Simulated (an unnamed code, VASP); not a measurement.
# GaGeTe in two plane-wave programs, part 2 of 2

Wanted: the spread between two codes on one cell, functional and k mesh. Of the first pair: The structure shown is the start of the unnamed-code relaxation below; VASP solves that cell, so the two are compared at the walk's first step.

VASP 6.6.1 and the unnamed code, in part a development build.

So far: Starting point; the unnamed code: relaxation, PBE with D3(BJ).

## Step 3: VASP: single point, PBE with D3(BJ), start cell, pair 1

Level of this step: PBE with D3(BJ); plane waves and PAW (Te, Ga_d, Ge_d) (VASP).

The same cell, functional, mesh and smearing now go to VASP, with its own data sets.

Lines of VASP's logs that name or quote its potential files are left out.

INCAR reads:

```
SYSTEM = GaGeTe
PREC = Accurate
ENCUT = 410
EDIFF = 1E-06
NELM = 120
ISMEAR = -1
SIGMA = 0.02
LREAL = .FALSE.
ALGO = Normal
GGA = PE
IVDW = 12
NBANDS = 81
LORBIT = 11
LWAVE = .FALSE.
LCHARG = .FALSE.
ISIF = 2
LDIPOL = .TRUE.
IDIPOL = 3
DIPOL = 0.5 0.5 0.5
LVHAR = .TRUE.
LASPH = .TRUE.
GGA_COMPAT = .FALSE.
NELMDL = -8
KPAR = 2
```

POSCAR reads:

```
GaGeTe
1.0
    4.0721650000      0.0000000000      0.0000000000
   -2.0360830000      3.5265980000      0.0000000000
    0.0000000000      0.0000000000     67.6000000000
Te Ga Ge
4 4 4
Direct
    0.8863652074      0.7727299794      0.3506659911
    0.8863652074      0.7727299794      0.4717465976
    0.5530316977      0.1060631237      0.5282534024
    0.5530316977      0.1060631237      0.6493340089
    0.2196983297      0.4393965516      0.3692564053
    0.5530316977      0.1060631237      0.4531561982
    0.8863652074      0.7727299794      0.5468438018
    0.2196983297      0.4393965516      0.6307435947
    0.2196983297      0.4393965516      0.4052945266
    0.5530316977      0.1060631237      0.4171180769
    0.8863652074      0.7727299794      0.5828819231
    0.2196983297      0.4393965516      0.5947054734
```

KPOINTS reads:

```
Automatic mesh
0
Gamma
6 6 1
0 0 0
```

PAW data sets: Te, Ga_d and Ge_d (PBE family, release 64).

Launch:

```console
$ mpirun -np 2 vasp_std
```

Numbers of over 12 decimals in the logs are rounded to 6 here.

The program printed:

```text
[banner, memory and clock lines left out]
running    2 mpi-ranks, on    1 nodes
 distrk:  each k-point on    1 cores,    2 groups
 distr:  one band on    1 cores,    1 groups

 POSCAR found type information on POSCAR TeGaGe
 POSCAR found :  3 types and      12 ions
 LDA part: xc-table for (Slater+PW92), standard interpolation
|                                                                             |
|           W    W    AA    RRRRR   N    N  II  N    N   GGGG   !!!           |
|           W    W   A  A   R    R  NN   N  II  NN   N  G    G  !!!           |
|           W    W  A    A  R    R  N N  N  II  N N  N  G       !!!           |
|           W WW W  AAAAAA  RRRRR   N  N N  II  N  N N  G  GGG   !            |
|           WW  WW  A    A  R   R   N   NN  II  N   NN  G    G                |
|           W    W  A    A  R    R  N    N  II  N    N   GGGG   !!!           |
|                                                                             |
|     One of the lattice vectors is very long (>50 A), but AMIN is rather     |
|     large. This can spoil convergence since charge sloshing might occur     |
|     along the long lattice vector. If problems with convergence are         |
|     observed, try to decrease AMIN to a smaller value (e.g. 0.01).          |
|     Note: This warning only applies if the self-consistency cycle is        |
|     used.                                                                   |
|                                                                             |

 POSCAR, INCAR and KPOINTS ok, starting setup
 FFT: planning ... GRIDC
 FFT: planning ... GRID_SOFT
 FFT: planning ... GRID
 WAVECAR not read
 entering main loop
       N       E                     dE             d eps       ncg     rms          rms(c)
DAV:   1     0.114466758571E+04    0.11447E+04   -0.53340E+04  1310   0.165E+03
DAV:   2     0.134556152665E+03   -0.10101E+04   -0.98114E+03  1470   0.408E+02
DAV:   3    -0.311931177912E+02   -0.16575E+03   -0.16128E+03  1444   0.169E+02
DAV:   4    -0.450515831678E+02   -0.13858E+02   -0.13755E+02  1442   0.524E+01
DAV:   5    -0.456449662827E+02   -0.59338E+00   -0.59271E+00  1628   0.105E+01
DAV:   6    -0.456626491096E+02   -0.17683E-01   -0.17680E-01  1756   0.169E+00
DAV:   7    -0.456632185714E+02   -0.56946E-03   -0.56944E-03  1692   0.286E-01
DAV:   8    -0.456632434737E+02   -0.24902E-04   -0.24902E-04  1772   0.583E-02    0.116E+01
DAV:   9    -0.451586048858E+02    0.50464E+00   -0.50901E-01  1652   0.512E+00    0.676E+00
DAV:  10    -0.450222365532E+02    0.13637E+00   -0.81419E-01  1299   0.387E+00    0.993E-01
DAV:  11    -0.450365117717E+02   -0.14275E-01   -0.26209E-01  1290   0.299E+00    0.610E-01
DAV:  12    -0.450380675933E+02   -0.15558E-02   -0.18298E-02  1372   0.128E+00    0.398E-01
DAV:  13    -0.450379993024E+02    0.68291E-04   -0.45587E-03  1451   0.772E-01    0.108E-01
DAV:  14    -0.450381737185E+02   -0.17442E-03   -0.34314E-03  1396   0.568E-01    0.849E-02
[...]
DAV:  21    -0.450385529791E+02   -0.27167E-04   -0.64106E-06  1227   0.319E-02    0.225E-03
DAV:  22    -0.450385841969E+02   -0.31218E-04   -0.36943E-06  1068   0.836E-03    0.173E-03
DAV:  23    -0.450386104918E+02   -0.26295E-04   -0.29670E-06   931   0.223E-02    0.197E-03
DAV:  24    -0.450386160736E+02   -0.55818E-05   -0.25001E-07   868   0.137E-02    0.100E-03
DAV:  25    -0.450386228158E+02   -0.67422E-05   -0.24498E-07   844   0.116E-02    0.767E-04
DAV:  26    -0.450386256683E+02   -0.28524E-05   -0.15865E-07   812   0.289E-03    0.184E-04
DAV:  27    -0.450386280681E+02   -0.23998E-05   -0.10360E-07   819   0.277E-03    0.198E-04
DAV:  28    -0.450386289303E+02   -0.86220E-06   -0.17977E-08   764   0.332E-03
   1 F= -.48377519E+02 E0= -.48377519E+02  d E =-.283870E-08
```

Parts of OUTCAR (step 3):

```text
ion  position               nearest neighbor table
   1  0.886  0.773  0.351-   5 2.67   5 2.67   5 2.67
   2  0.886  0.773  0.472-   6 2.67   6 2.67   6 2.67
   3  0.553  0.106  0.528-   7 2.67   7 2.67   7 2.67
   4  0.553  0.106  0.649-   8 2.67   8 2.67   8 2.67
   5  0.220  0.439  0.369-   9 2.44   1 2.67   1 2.67   1 2.67
   6  0.553  0.106  0.453-  10 2.44   2 2.67   2 2.67   2 2.67
   7  0.886  0.773  0.547-  11 2.44   3 2.67   3 2.67   3 2.67
   8  0.220  0.439  0.631-  12 2.44   4 2.67   4 2.67   4 2.67
   9  0.220  0.439  0.405-   5 2.44  10 2.48  10 2.48  10 2.48
  10  0.553  0.106  0.417-   6 2.44   9 2.48   9 2.48   9 2.48
  11  0.886  0.773  0.583-   7 2.44  12 2.48  12 2.48  12 2.48
  12  0.220  0.439  0.595-   8 2.44  11 2.48  11 2.48  11 2.48

  LATTYP: Found a hexagonal cell.
 ALAT       =     4.0721650000
 C/A-ratio  =    16.6005061190

 Subroutine GETGRP returns: Found 12 space group operations
 (whereof  2 operations were pure point group operations)

The static configuration has the point symmetry C_1h.
 The point group associated with its full space group is D_3d.

 Found      7 irreducible k-points:

   k-points           NKPTS =      7   k-points in BZ     NKDIM =      7   number of bands    NBANDS=     81

   dimension x,y,z NGX =    28 NGY =   28 NGZ =  448
   dimension x,y,z NGXF=    56 NGYF=   56 NGZF=  896

   ENCUT  =  410.0 eV  30.13 Ry    5.49 a.u.   6.72  6.72111.61*2*pi/ulx,y,z

   NELECT =     132.0000    total number of electrons

 k-points in reciprocal lattice and weights: Automatic mesh
   0.00000000  0.00000000  0.00000000       0.028
   0.16666667 -0.00000000  0.00000000       0.167
   0.33333333 -0.00000000  0.00000000       0.167
   0.50000000  0.00000000  0.00000000       0.083
   0.16666667  0.16666667  0.00000000       0.167
   0.33333333  0.16666667  0.00000000       0.333
   0.33333333  0.33333333  0.00000000       0.056

 dipolmoment           0.000000      0.000000      0.000010 electrons x Angstroem

 average (electrostatic) potential at core
       1 -95.9390       2 -95.9573       3 -95.9573       4 -95.9389       5 -72.1180
       6 -72.1237       7 -72.1237       8 -72.1178       9 -80.4868      10 -80.4892
      11 -80.4891      12 -80.4867

 E-fermi :  -1.3239

 k-point     1 :       0.0000    0.0000    0.0000
  band No.  band energies     occupation
    ...
     62      -1.9527      2.00000
     63      -1.9527      2.00000
     64      -1.9444      2.00000
     65      -1.9444      2.00000
     66      -1.6527      2.00000
     67      -0.9954      0.00000
     68      -0.8859      0.00000
     69      -0.4467      0.00000
     70      -0.2318      0.00000
     71       0.2339      0.00000
    ...

 k-point     2 :       0.1667   -0.0000    0.0000
  band No.  band energies     occupation
    ...
     62      -2.8767      2.00000
     63      -2.3603      2.00000
     64      -2.3433      2.00000
     65      -2.0466      2.00000
     66      -1.8265      2.00000
     67       0.0552      0.00000
     68       0.1785      0.00000
     69       0.4916      0.00000
     70       0.5217      0.00000
     71       0.8108      0.00000
    ...

 k-point     3 :       0.3333   -0.0000    0.0000
  band No.  band energies     occupation
    ...
     62      -3.4923      2.00000
     63      -2.9879      2.00000
     64      -2.9645      2.00000
     65      -2.6920      2.00000
     66      -2.5604      2.00000
     67      -0.5432      0.00000
     68      -0.3608      0.00000
     69       0.0292      0.00000
     70       0.0809      0.00000
     71       0.3985      0.00000
    ...

 Edisp (eV)   -3.33889

  Total       0.06275     0.06275     0.28518    -0.00000     0.00000    -0.00000
  in kB       0.10356     0.10356     0.47065    -0.00000     0.00000    -0.00000
  external pressure =        0.23 kB  Pullay stress =        0.00 kB

  energy-cutoff  :      410.00
  volume of cell :      970.80
      direct lattice vectors                 reciprocal lattice vectors
     4.072165000  0.000000000  0.000000000     0.245569617  0.141779733  0.000000000
    -2.036083000  3.526598000  0.000000000     0.000000000  0.283559396  0.000000000
     0.000000000  0.000000000 67.600000000     0.000000000  0.000000000  0.014792899

 POSITION                                       TOTAL-FORCE (eV/Angst)
 -----------------------------------------------------------------------------------
      2.03608      2.72511     23.70502        -0.000000      0.000000     -0.136314
      2.03608      2.72511     31.89007        -0.000000     -0.000000      0.224106
      2.03608      0.37404     35.70993         0.000000     -0.000000     -0.224106
      2.03608      0.37404     43.89498         0.000000     -0.000000      0.136314
     -0.00000      1.54958     24.96173        -0.000000     -0.000000      0.076530
      2.03608      0.37404     30.63336        -0.000000     -0.000000     -0.055973
      2.03608      2.72511     36.96664         0.000000      0.000000      0.055973
     -0.00000      1.54958     42.63827         0.000000     -0.000000     -0.076530
     -0.00000      1.54958     27.39791         0.000000     -0.000000      0.036097
      2.03608      0.37404     28.19718        -0.000000      0.000000     -0.026502
      2.03608      2.72511     39.40282         0.000000     -0.000000      0.026502
     -0.00000      1.54958     40.20209        -0.000000     -0.000000     -0.036097
 -----------------------------------------------------------------------------------
    total drift:                                0.000022      0.002655      0.001484

  FREE ENERGIE OF THE ION-ELECTRON SYSTEM (eV)
  ---------------------------------------------------
  free  energy   TOTEN  =       -48.3775194541 eV

  energy  without entropy=      -48.3775194513  energy(sigma->0) =      -48.37751945

 vacuum level on the upper side and lower side of the slab         3.134         3.134

 total charge
# of ion       s       p       d       tot
------------------------------------------
    1        1.377   2.017   0.028   3.421
    2        1.378   2.014   0.028   3.420
    3        1.378   2.014   0.028   3.420
    4        1.377   2.017   0.028   3.421
    5        0.914   0.730   9.977  11.621
    6        0.915   0.729   9.977  11.622
    7        0.915   0.729   9.977  11.622
    8        0.914   0.730   9.977  11.621
    9        1.127   1.243  10.014  12.384
   10        1.127   1.243  10.014  12.384
   11        1.127   1.243  10.014  12.384
   12        1.127   1.243  10.014  12.384
--------------------------------------------------
tot         13.675  15.952  80.076 109.704

[... 3 further parts left out ...]
```

## Step 4: Differences

Known differences besides the potentials themselves: the unnamed code cuts the interaction across the vacuum, VASP repeats the sheet with a dipole correction (LDIPOL); the data sets hold 172 valence electrons in the unnamed code (on its PAW soft_1 files) and 132 in VASP; the cutoff is 420 eV in the unnamed code and 410 eV in VASP. Total energies have different zeros and are not compared.

Forces on 7 of the 12 atoms, those with the largest forces and the largest differences (eV/Å; atoms numbered as in POSCAR):

| atom | unnamed code x, y, z | VASP x, y, z |
| --- | --- | --- |
| Te1 | 0.000, 0.000, -0.115 | 0.000, 0.000, -0.136 |
| Te2 | 0.000, 0.000, 0.203 | 0.000, 0.000, 0.224 |
| Te3 | 0.000, 0.000, -0.203 | 0.000, 0.000, -0.224 |
| Te4 | 0.000, 0.000, 0.115 | 0.000, 0.000, 0.136 |
| Ga5 | 0.000, 0.000, 0.061 | 0.000, 0.000, 0.077 |
| Ga6 | 0.000, 0.000, -0.038 | 0.000, 0.000, -0.056 |
| Ga8 | 0.000, 0.000, -0.061 | 0.000, 0.000, -0.077 |

The forces differ by 9.1 meV/Å r.m.s., which is 13.6 % of the r.m.s. force of 0.067 eV/Å (both taken over all components). Where the cell holds vacuum, a pressure given here is an average over it and none of the material.

## Step 5: unnamed code: relaxation, PBE with D3(BJ)

This run makes the geometry at which the two programs are then compared.

The structure compared here is the end of the unnamed-code relaxation.

This is the run of step 2 again, met here at its other cell.

## Step 6: VASP: single point, PBE with D3(BJ), relaxed cell, pair 2

The same cell, functional, mesh and smearing now go to VASP, with its own data sets.

INCAR is that of step 3.

POSCAR reads:

```
GaGeTe
1.0
    4.0730064351      0.0000000000      0.0000000000
   -2.0365032175      3.5273270426      0.0000000000
    0.0000000000      0.0000000000     67.6000000000
Te Ga Ge
4 4 4
Direct
    0.8863649167      0.7727298333      0.3538883264
    0.8863649167      0.7727298333      0.4756847365
    0.5530315833      0.1060631667      0.5243152635
    0.5530315833      0.1060631667      0.6461116736
    0.2196982500      0.4393965000      0.3727338375
    0.5530315833      0.1060631667      0.4568451577
    0.8863649167      0.7727298333      0.5431548423
    0.2196982500      0.4393965000      0.6272661625
    0.2196982500      0.4393965000      0.4088824138
    0.5530315833      0.1060631667      0.4207143714
    0.8863649167      0.7727298333      0.5792856286
    0.2196982500      0.4393965000      0.5911175862
```

KPOINTS is that of step 3.

Launch:

```console
$ mpirun -np 2 vasp_std
```

The program printed:

```text
[banner, memory and clock lines left out]
running    2 mpi-ranks, on    1 nodes
[...]
LDA part: xc-table for (Slater+PW92), standard interpolation
 [... a notice as in an earlier step ...]

 POSCAR, INCAR and KPOINTS ok, starting setup
[...]
entering main loop
       N       E                     dE             d eps       ncg     rms          rms(c)
DAV:   1     0.113911137899E+04    0.11391E+04   -0.53395E+04  1318   0.164E+03
DAV:   2     0.139536375554E+03   -0.99958E+03   -0.96297E+03  1454   0.407E+02
DAV:   3    -0.315187818146E+02   -0.17106E+03   -0.16731E+03  1476   0.170E+02
DAV:   4    -0.450629532568E+02   -0.13544E+02   -0.13438E+02  1425   0.522E+01
[...]
DAV:  28    -0.450150780386E+02   -0.10088E-05   -0.79667E-08   780   0.360E-03    0.339E-04
DAV:  29    -0.450150797802E+02   -0.17416E-05   -0.59007E-08   768   0.123E-03    0.379E-04
DAV:  30    -0.450150807180E+02   -0.93777E-06   -0.10875E-08   764   0.284E-03
   1 F= -.48423152E+02 E0= -.48423152E+02  d E =-.318597E-07
```

Hardware: 2 MPI ranks of Intel Xeon Platinum 8559C (Emerald Rapids), shared host.

From OUTCAR (step 6):

```text
 Edisp (eV)   -3.40807

  Total      -0.30722    -0.30722    -0.24200    -0.00000     0.00000    -0.00000
  in kB      -0.50682    -0.50682    -0.39922    -0.00000     0.00000    -0.00000
  external pressure =       -0.47 kB  Pullay stress =        0.00 kB

 POSITION                                       TOTAL-FORCE (eV/Angst)
 -----------------------------------------------------------------------------------
      2.03650      2.72567     23.92285         0.000000      0.000000     -0.021717
      2.03650      2.72567     32.15629        -0.000000      0.000000      0.018770
      2.03650      0.37412     35.44371         0.000000      0.000000     -0.018770
      2.03650      0.37412     43.67715         0.000000      0.000000      0.021717
      0.00000      1.54990     25.19681         0.000000      0.000000      0.015760
      2.03650      0.37412     30.88273         0.000000     -0.000000     -0.017415
      2.03650      2.72567     36.71727         0.000000     -0.000000      0.017415
      0.00000      1.54990     42.40319        -0.000000     -0.000000     -0.015760
      0.00000      1.54990     27.64045        -0.000000      0.000000     -0.000116
      2.03650      0.37412     28.44029         0.000000     -0.000000      0.000919
      2.03650      2.72567     39.15971        -0.000000     -0.000000     -0.000919
      0.00000      1.54990     39.95955        -0.000000      0.000000      0.000116
 -----------------------------------------------------------------------------------
    total drift:                               -0.000007      0.000002      0.001061

  FREE ENERGIE OF THE ION-ELECTRON SYSTEM (eV)
  ---------------------------------------------------
  free  energy   TOTEN  =       -48.4231519082 eV

  energy  without entropy=      -48.4231518764  energy(sigma->0) =      -48.42315189

[... 1 part as in an earlier step ...]

[... 2 further parts left out ...]
[key lines of the parts left out:]
E-fermi :  -1.3027
```

## Step 7: Comparison

What differs besides the data sets and the points named for the pairs above, as far as they apply: the data sets hold 172 valence electrons in the unnamed code (on its PAW soft_1 files) and 132 in VASP. Total energies have different zeros and are not compared.

The largest component of a force difference here is 22 meV/Å. Where the cell holds vacuum, a pressure given here is an average over it and none of the material.

## Step 8: Results

- r.m.s. force difference (single point, PBE with D3(BJ), start cell, pair 1): 9.1 meV/Å
- r.m.s. force difference (single point, PBE with D3(BJ), relaxed cell, pair 2): 9 meV/Å

The r.m.s. force difference is 9.1 meV/Å (single point, PBE with D3(BJ), start cell, pair 1), within the 12 meV/Å picked in this series as the mark of a large difference. The data sets hold unlike numbers of valence electrons (172 in the unnamed code and 132 in VASP), so part of the differences may come from the potentials. How closely two codes agree says nothing of how well the functional describes the real material.

[Lines on the potential files, build, host, timing and source positions are cut from VASP's logs without a mark.]

[Logs are printed without paths, hosts, clocks, repeated set-up lines and the standing remarks that a program may print on its own settings, such as how far it seeks lower states.]

[Hosts, paths, dates, database ids (printed as entryN), source tags and the programs' standing remarks are cut or masked in the printed files.]

[VASP runs that did not converge can be left out without a line of their own.]
